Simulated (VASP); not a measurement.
# InP (P1) in VASP: notebook, part 2 of 2

VASP 6.6.1. Earlier steps stand in the parts before.

### 4 Single point, PBE

Contents of INCAR:

```
ALGO = Normal
EDIFF = 1E-6
ENCUT = 400
GGA = PE
GGA_COMPAT = False
ISIF = 2
ISMEAR = -1
ISYM = -1
LASPH = True
LCHARG = True
LELF = True
LREAL = Auto
LVHAR = True
LWAVE = False
NBANDS = 86
NELM = 120
PREC = Accurate
SIGMA = 0.0259
```

Contents of KPOINTS:

```
explicit points
4
Reciprocal
  0.25000000   0.25000000   0.25000000 2
  0.25000000   0.25000000   0.75000000 2
  0.25000000   0.75000000   0.25000000 2
  0.25000000   0.75000000   0.75000000 2
```

Contents of POSCAR:

```
InP
1.0
   -6.0190828314     -6.0190828314      0.0000000000
    0.0000000000     -6.0190828314      6.0190828314
   -6.0190828314      0.0000000000      6.0190828314
In P
8 8
Direct
    0.4998302207     -0.0214910649      0.0101463133
   -0.0299951845     -0.0284703675      0.0163585554
    0.4692201585      0.5042211721     -0.0075152646
   -0.0067069188      0.4495049455      0.0248684898
    0.5014090327     -0.0341069405      0.5121754570
   -0.0132200374     -0.0434457387      0.5328754546
    0.5018661621      0.4542751905      0.4986769719
    0.0080571245      0.4680556123      0.5054726086
    0.3830666672      0.3432400015      0.3704976427
    0.8890431732      0.3177911907      0.4086435706
    0.3774570917      0.8177103785      0.4093807261
    0.8809046409      0.8592953686      0.3791137394
    0.3673469965      0.3355984718      0.8855314255
    0.8674546681      0.3451048205      0.8791541250
    0.3646072934      0.8630109679      0.8812180607
    0.8667689324      0.8150981034      0.9169308937
```

The run is started by

```
cat potpaw_PBE.64/In_d/POTCAR potpaw_PBE.64/P/POTCAR > POTCAR
mpirun -np 1 vasp_std > vasp.out
```

Wall time 2.6 min (1 thread of Intel Xeon 6975P-C (Granite Rapids), shared host); peak memory 0.42 GiB.

The run converged. Its results:

| Quantity | Value |
| --- | --- |
| Free energy | -66.4325 eV |
| Pressure | -1.4 GPa |
| Largest force | 1.315 eV/Å |
| Band gap on the k mesh | 1.29 eV |

Forces in eV/Å, atoms in the order of the input:
```
In  -0.607  1.166  0.036
In  -0.317 -1.052 -0.047
In  -0.818  0.135 -0.814
In  -0.358  0.550 -0.289
In   0.117 -0.016 -0.276
In  -1.074 -0.372 -0.171
In  -0.910 -0.319  0.360
In  -0.051 -0.248  0.420
P    0.439  0.381 -0.302
P    1.149 -0.084  0.151
P    0.904 -0.575  0.206
P   -0.051  1.213 -0.396
P    0.354 -0.705  0.368
P    0.235  0.222  0.464
P    0.254  0.121  0.525
P    0.732 -0.417 -0.233
```

Stress tensor (GPa, compression positive):
```
-1.56 -0.49  0.23
-0.49 -1.52 -0.91
 0.23 -0.91 -1.25
```

Levels at points of the mesh, in eV from the valence-band top:
```csv
k point,band 70,band 71,band 72,band 73,band 74,band 75
"(0.25, 0.25, 0.25)",-0.59,-0.18,0.00,1.29,1.44,1.91
```

Caveat: the atoms stand as in a frame of molecular dynamics; spin-orbit coupling is left out, which moves the levels of the heavy elements; a shifted mesh leaves out Γ, where band edges can lie; forces of over 1 eV/Å act on the atoms, so gaps and moduli don't describe the material at rest. A k mesh can miss the band edges.

### 5 Single point, PBE

Contents of INCAR:

```
PREC = Accurate ; ENCUT = 400
EDIFF = 1E-6 ; ISMEAR = -1
SIGMA = 0.1034 ; LREAL = Auto
LASPH = T ; NELM = 120
ALGO = Normal ; ISIF = 2
LWAVE = F ; LCHARG = T
GGA = PE ; LELF = T
LVHAR = T ; NBANDS = 86
GGA_COMPAT = F ; ISYM = -1
```

KPOINTS is that of step 4.

Contents of POSCAR:

```
InP
1.0
   -6.0769621784     -6.0769621784      0.0000000000
    0.0000000000     -6.0769621784      6.0769621784
   -6.0769621784      0.0000000000      6.0769621784
In P
8 8
Direct
    0.4591756404      0.0078177218      0.0119156575
   -0.0515238520     -0.0118505756      0.0529597668
    0.4504366523      0.4578813260      0.0866904359
   -0.0816258988      0.4756762368      0.0787690438
    0.4420257887     -0.0519356532      0.5606468989
   -0.0164540270     -0.0393750188      0.5034784503
    0.4439796432      0.4910381886      0.5358266852
   -0.0728263542      0.4531038567      0.5676801828
    0.3360112240      0.3206690190      0.4573144309
    0.7963640151      0.3099058287      0.4152982898
    0.3519208179      0.8500850175      0.3767007977
    0.8281459309      0.8396808060      0.4152491699
    0.2750015470      0.3856102657      0.9576520026
    0.8356367624      0.3411719440      0.9336888783
    0.3445723272      0.8583884261      0.9162382185
    0.8252299180      0.8720314270      0.9269832253
```

The run is started by

```
cat potpaw_PBE.64/In_d/POTCAR potpaw_PBE.64/P/POTCAR > POTCAR
mpirun -np 1 vasp_std > vasp.out
```

Run time: 2.4 min. Hardware: 1 thread of Intel Xeon 6975P-C (Granite Rapids), shared host; peak memory 0.42 GiB.

The run converged. Its results:

```yaml
Free_energy: -64.7787 eV
Pressure: -2.1 GPa
Largest_force: 2.131 eV/Å
Band_gap_on_the_k_mesh: 0.92 eV
```

Forces on the atoms (eV/Å):
```
In   0.238 -0.702  0.296
In  -0.598  0.122 -0.991
In   0.525 -0.221 -0.032
In   1.056 -1.452  0.158
In   0.029 -0.756 -0.247
In  -0.845  1.008  0.483
In  -0.514  1.015  0.676
In   0.154 -0.701 -0.716
P    1.243  0.645  0.048
P   -1.268 -0.569  1.616
P   -0.391  0.224  0.896
P   -0.320  0.801 -0.059
P   -0.612 -1.135 -1.495
P    1.083  0.157  0.581
P   -0.097  1.437  0.013
P    0.316  0.127 -1.227
```

Stress tensor (GPa, compression positive):
```
-1.97 -0.80  0.00
-0.80 -2.03  0.41
 0.00  0.41 -2.34
```

Levels at points of the mesh, in eV from the valence-band top:
| k point | band 69 | band 70 | band 71 | band 72 | band 73 | band 74 | band 75 | band 76 |
| --- | --- | --- | --- | --- | --- | --- | --- | --- |
| (0.25, 0.25, 0.25) | -0.63 | -0.58 | -0.07 | 0.00 | 0.92 | 1.36 | 1.66 | 1.76 |

Caveat: the atoms stand as in a frame of molecular dynamics; spin-orbit coupling is left out, which moves the levels of the heavy elements; a shifted mesh leaves out Γ, where band edges can lie; forces of over 1 eV/Å act on the atoms, so gaps and moduli don't describe the material at rest. A k mesh can miss the band edges.

### 6 Overview

```csv
cell,smearing,gap on the mesh (eV),pressure (GPa),largest force (eV/Å)
"a = 8.512 Å, angles 60.0°, 16 atoms, atomic positions A",fermi-dirac 0.0259 eV,1.30,-1.7,1.25
"a = 8.512 Å, angles 60.0°, 16 atoms, atomic positions B",fermi-dirac 0.0259 eV,1.26,-1.7,1.13
"a = 8.512 Å, angles 60.0°, 16 atoms, atomic positions C",fermi-dirac 0.0259 eV,1.29,-1.4,1.31
"a = 8.594 Å, angles 60.0°, 16 atoms, atomic positions D",fermi-dirac 0.1034 eV,0.92,-2.1,2.13
```

Alike in all rows: task single point; level PBE; potentials or basis VASP PAW PBE potentials, release 64 (In_d, P); no spin polarisation; k mesh 2 × 2 × 2, shifted; cutoff (eV) 400.

Caveats: the atoms stand as in a frame of molecular dynamics; spin-orbit coupling is left out, which moves the levels of the heavy elements; a shifted mesh leaves out Γ, where band edges can lie; forces of over 1 eV/Å act on the atoms, so gaps and moduli don't describe the material at rest.

Absolute energies hang on the potentials; compare differences alone.
